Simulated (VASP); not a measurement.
# Si15BC16 (a cell with a defect) in VASP: single point with LDA

Aim: the single point of Si15BC16 (a cell with a defect) with LDA.

Everything below comes from runs of VASP 6.6.1. Logs are shortened: lines on timing, memory, paths and dates and some standing lists are left out, and cuts for length are marked.

## Step 1: The cell of the first run

The cell holds a defect, 32 atoms: a = 6.188 Å, b = 6.188 Å, c = 10.129 Å, α = 90.00°, β = 90.00°, γ = 120.00°.

## Step 2: Single point, LDA, collinear spin

File INCAR:

```
PREC = Accurate
ENCUT = 520
EDIFF = 1E-6
ISMEAR = -1
SIGMA = 0.01
LREAL = Auto
LASPH = True
NELM = 200
ALGO = Normal
ISIF = 2
LWAVE = False
LCHARG = False
ISPIN = 2
MAGMOM = 0.01 0 0 0 0.01 0 0 0 0 0.01 0.01 0 0.01 0 0 0.05 0.03 0.03 0.02 0.07 0.02 0.04 0.03 0.03 0.04 0.05 0.03 0.05 0.03 0.07 0.04 0.01
LORBIT = 11
NUPDOWN = 1.0
NBANDS = 90
GGA_COMPAT = False
```

File KPOINTS:

```
Automatic mesh
0
Gamma
  1 1 1
  0.25 0.25 0.25
```

File POSCAR:

```
Si15BC16
1.0
    6.1879230256      0.0000000581      0.0000000000
   -3.0939615631      5.3588985078      0.0000000000
    0.0000000000      0.0000000000     10.1287833594
Si C B
15 16 1
Direct
    0.3375052244      0.1675147769      0.9336399281
    0.1678681092      0.3367090514      0.4416006630
    0.0034598782     -0.0043791827      0.6885174975
   -0.0015150727      0.0022507144      0.1873403722
    0.3374570233      0.6624174373      0.9337851333
    0.1637151587      0.8351596530      0.4383411078
    0.0024170825      0.4974249698      0.6887044508
   -0.0011344718      0.5027241339      0.1876923811
    0.8354032789      0.1635003341      0.9361419552
    0.6619738978      0.3372980658      0.4422547732
    0.5020652820     -0.0026121210      0.6890024185
    0.4983084490      0.0023438757      0.1875696807
    0.8316528422      0.6616208108      0.9334841768
    0.6622935382      0.8313585830      0.4420577753
    0.4984311380      0.5026686582      0.1881182506
    0.3487953449      0.1857747993      0.7446300828
    0.1647429805      0.3370902129      0.2509607141
   -0.0021975040      0.0017093987      0.5006910603
    0.0018662620     -0.0025117857     -0.0011769551
    0.3452783919      0.6547366520      0.7441221511
    0.1642579703      0.8367106326      0.2497337697
   -0.0024573371      0.5020080605      0.5006205310
    0.0016795247      0.4987009349     -0.0014705384
    0.8367722581      0.1631697596      0.7489287379
    0.6635757554      0.3372750146      0.2510858338
    0.4976382135      0.0021194339      0.5005122971
    0.5007790374     -0.0022354829     -0.0011354272
    0.8131899742      0.6508143348      0.7446415006
    0.6636093451      0.8359164224      0.2512142540
    0.4969503124      0.5021707271      0.5122376442
    0.5011650058      0.4979255445      0.0006613477
    0.5037995415      0.4959781622      0.6881902643
```

Potentials or basis: VASP PAW LDA potentials, release 64 (Si, C, B).

Command:

```
> cat potpaw_LDA.64/Si/POTCAR potpaw_LDA.64/C/POTCAR potpaw_LDA.64/B/POTCAR > POTCAR
> mpirun -np 1 vasp_std > vasp.out
```

OUTCAR:

```text
PREC = Accurate
   ENCUT = 520
   EDIFF = 1E-6
   ISMEAR = -1
   LREAL = Auto
   LASPH = True
   NELM = 200
   ISIF = 2
   ISPIN = 2
   LORBIT = 11
   NUPDOWN = 1.0

 ion  position               nearest neighbor table
   1  0.338  0.168  0.934-  31 1.90  27 1.90  19 1.92  16 1.92  13 3.06  11 3.06   3 3.06   5 3.06
                             9 3.09   9 3.09  12 3.11   5 3.13  13 3.13  15 3.14   4 3.15
   2  0.168  0.337  0.442-  18 1.89  22 1.90  30 1.90  17 1.93   7 3.05  10 3.06  14 3.06   6 3.09
                             6 3.10   3 3.10  15 3.12  14 3.13  10 3.13   8 3.14   4 3.14
   3  0.003  0.996  0.689-  24 1.89  18 1.90  28 1.94  16 1.94  13 3.06   1 3.06   6 3.06   7 3.08
                            11 3.08   9 3.09  14 3.09   2 3.10  11 3.11   7 3.11
   4  0.998  0.002  0.187-  21 1.88  17 1.91  29 1.91  19 1.91   9 3.08   8 3.09  12 3.09  15 3.09
                            15 3.10  12 3.10   8 3.10   6 3.10   2 3.14  14 3.15   1 3.15
   5  0.337  0.662  0.934-  31 1.88  27 1.91  23 1.92  20 1.92  13 3.06  11 3.06   1 3.06   7 3.06
                             9 3.09  15 3.10   9 3.10   1 3.13  13 3.13   8 3.15
   6  0.164  0.835  0.438-  18 1.89  22 1.89  26 1.90  21 1.91   3 3.06   2 3.09  14 3.09  10 3.09
                            10 3.10  14 3.10   2 3.10   8 3.10   4 3.10  12 3.11   7 3.12  11 3.12
   7  0.002  0.497  0.689-  24 1.89  22 1.91  20 1.92  28 1.92   2 3.05  13 3.06   5 3.06   9 3.08
                             3 3.08  10 3.09  11 3.09  11 3.10   3 3.11   6 3.12
   8  0.999  0.503  0.188-  17 1.89  21 1.90  25 1.91  23 1.92  12 3.09  15 3.09   4 3.09   4 3.10
                            15 3.10  12 3.10   6 3.10  13 3.11   9 3.13   2 3.14  10 3.15   5 3.15
   9  0.835  0.164  0.936-  19 1.89  24 1.90  27 1.90  23 1.90  11 3.08   7 3.08   4 3.08   3 3.09
[... 16 lines left out ...]
  19  0.002  0.997  0.999-   9 1.89   4 1.91   1 1.92  13 1.92
  20  0.345  0.655  0.744-  32 1.79  11 1.92   5 1.92   7 1.92
  21  0.164  0.837  0.250-   4 1.88   8 1.90  12 1.90   6 1.91
[... 9 lines left out ...]
  31  0.501  0.498  0.001-   5 1.88   1 1.90  13 1.90  15 1.90
  32  0.504  0.496  0.688-  28 1.75  16 1.76  30 1.78  20 1.79

  LATTYP: Found a hexagonal cell.
 ALAT       =     6.1879230256
 C/A-ratio  =     1.6368631797

  Lattice vectors:

 A1 = (   6.1879230256,   0.0000000581,   0.0000000000)
 A2 = (  -3.0939615631,   5.3588985078,   0.0000000000)
 A3 = (   0.0000000000,   0.0000000000,  10.1287833594)

Analysis of symmetry for initial positions (statically):
=====================================================================
 Subroutine PRICEL returns:
 Original cell was already a primitive cell.

 Routine SETGRP: Setting up the symmetry group for a
 hexagonal supercell.

 Subroutine GETGRP returns: Found  1 space group operations
 (whereof  1 operations were pure point group operations)
 out of a pool of 24 trial point group operations.

The static configuration has the point symmetry C_1 .

Analysis of symmetry for dynamics (positions and initial velocities):
[... 218 lines left out ...]
 fundamental gap:      0.0099239227
 Fermi energy:         7.3829314178

 spin component 1

 k-point     1 :       0.2500    0.2500    0.2500
  band No.  band energies     occupation
      1      -6.7639      1.00000
      2      -6.1525      1.00000
      3      -5.7771      1.00000
      4      -5.7262      1.00000
      5      -5.2049      1.00000
      6      -5.1201      1.00000
[... 457 lines left out ...]
     74      12.9018      0.00000
     75      13.1077      0.00000
 Fermi energy:         6.9894464501

 spin component 2

 k-point     1 :       0.2500    0.2500    0.2500
  band No.  band energies     occupation
      1      -6.7266      1.00000
      2      -6.1111      1.00000
      3      -5.7390      1.00000
      4      -5.6846      1.00000
      5      -5.1633      1.00000
      6      -5.0714      1.00000
[... 457 lines left out ...]
     74      12.9270      0.00000
     75      13.1345      0.00000
 [bands above 75 left out]

------------------------ aborting loop because EDIFF is reached ----------------------------------------

  FORCE on cell =-STRESS in cart. coord.  units (eV):
  Direction    XX          YY          ZZ          XY          YZ          ZX
  --------------------------------------------------------------------------------------
  -------------------------------------------------------------------------------------
  Total      -27.7245971    -28.9524202    -20.6486497     -1.1339316     -0.2433074      0.3979590
  in kB     -132.2507387   -138.1076505    -98.4973441     -5.4090339     -1.1606152      1.8983279
  external PRESSURE =    -122.9519111 kB  Pullay stress =       0.0000000 kB

 VOLUME and BASIS-vectors are now :
 -----------------------------------------------------------------------------
  energy-cutoff  :      520.00
  volume of cell :      335.88
      direct lattice vectors                 reciprocal lattice vectors
     6.187923026  0.000000058  0.000000000     0.161605112  0.093302757  0.000000000
    -3.093961563  5.358898508  0.000000000    -0.000000002  0.186605511  0.000000000
     0.000000000  0.000000000 10.128783359     0.000000000  0.000000000  0.098728541

 POSITION                                       TOTAL-FORCE (eV/Angst)
 -----------------------------------------------------------------------------------
      1.57017      0.89769      9.45664        -0.114870      0.088451      0.005629
     -0.00301      1.80439      4.47288        -0.000211      0.045017      0.097450
     -3.05900      5.33543      6.97384        -0.102869      0.091774      0.045004
      6.17158      0.01206      1.89753        -0.047079      0.000133      0.025584
      0.03866      3.54983      9.45811        -0.122443      0.035641     -0.067615
     -1.57090      4.47554      4.43986         0.103746      0.004605      0.025382
[... 24 lines left out ...]
      1.56061      2.66833      0.00670         0.031095      0.014285      0.000714
      1.58294      2.65790      6.97053        -0.241122      0.123162      0.029188
 -----------------------------------------------------------------------------------
    total drift:                                0.016187     -0.025274      0.003540

  FREE ENERGIE OF THE ION-ELECTRON SYSTEM (eV)
  ---------------------------------------------------
  free  energy   TOTEN  =      -270.2406216053 eV

  energy  without entropy=     -270.2406215845  energy(sigma->0) =     -270.24062159

 total charge

# of ion       s       p       d       tot
------------------------------------------
    1        0.724   0.953   0.000   1.677
    2        0.724   0.957   0.000   1.682
    3        0.728   0.943   0.000   1.671
    4        0.725   0.954   0.000   1.678
    5        0.724   0.952   0.000   1.676
    6        0.723   0.964   0.000   1.687
[... 24 lines left out ...]
   31        0.845   1.664   0.000   2.509
   32        0.629   1.083   0.000   1.712
--------------------------------------------------
tot         24.987  41.663   0.000  66.651

 magnetization (x)

# of ion       s       p       d       tot
------------------------------------------
    1       -0.000   0.008   0.000   0.008
    2       -0.001   0.004   0.000   0.004
    3       -0.001   0.005   0.000   0.004
    4       -0.000   0.004   0.000   0.003
    5       -0.000   0.009   0.000   0.009
    6       -0.001   0.003   0.000   0.002
[... 24 lines left out ...]
   31        0.001   0.030   0.000   0.031
   32       -0.001   0.018   0.000   0.017
--------------------------------------------------
tot          0.009   0.590   0.000   0.599
```

stdout:

```text
POSCAR found type information on POSCAR SiC B
 POSCAR found :  3 types and      32 ions
 scaLAPACK will be used
 LDA part: xc-table for (Slater(with rela. corr.)+CA(PZ))
 , standard interpolation
 POSCAR, INCAR and KPOINTS ok, starting setup
 FFT: planning ... GRIDC
 FFT: planning ... GRID_SOFT
 FFT: planning ... GRID
 WAVECAR not read
 entering main loop
```

It took 13 min on 1 thread of Intel Xeon 8259CL, shared host; peak memory 0.5 GiB.

Results:

- Free energy: -270.2406 eV
- Pressure: -12.3 GPa
- Largest force: 0.272 eV/Å
- Net moment: 1.00 μB per cell
- Site moments: Si +0.01, +0.00 (each value once); C +0.05, +0.03, +0.02, +0.06 (each value once); B +0.02 μB
- Valence electrons inside the program's atomic spheres: Si 1.68, 1.67, 1.69 (each value once); C 2.43, 2.50, 2.51, 2.49, 2.45 (each value once); B 1.71

Forces on the atoms (eV/Å):
```
Si  -0.115  0.088  0.006
Si   0.000  0.045  0.097
Si  -0.103  0.092  0.045
Si  -0.047  0.000  0.026
Si  -0.122  0.036 -0.068
Si   0.104  0.005  0.025
Si  -0.054  0.054 -0.019
Si  -0.112  0.015 -0.058
Si  -0.087  0.106 -0.007
Si   0.019  0.017  0.011
Si  -0.023  0.019 -0.098
Si  -0.063  0.026  0.022
Si  -0.127  0.071  0.034
Si   0.006  0.005  0.030
Si  -0.050  0.002 -0.005
C   -0.242 -0.080  0.003
C    0.209 -0.123 -0.011
C    0.079 -0.069 -0.034
C    0.009 -0.017 -0.046
C    0.083 -0.070  0.094
C    0.154 -0.105 -0.006
C    0.085 -0.073 -0.034
C    0.026 -0.017  0.066
C   -0.077  0.018  0.028
C    0.188 -0.109 -0.006
C    0.055 -0.075  0.024
C    0.022  0.003 -0.002
C    0.016  0.213 -0.033
C    0.190 -0.106 -0.039
C    0.186 -0.107 -0.076
C    0.031  0.014  0.001
B   -0.241  0.123  0.029
```

Stress tensor (GPa, compression positive):
```
-13.23  -0.54   0.19
 -0.54 -13.81  -0.12
  0.19  -0.12  -9.85
```

Caveat: the k points lie up to 0.59 Å⁻¹ apart; the total moment is fixed, so each spin has its own Fermi level and the state may be an excited one.
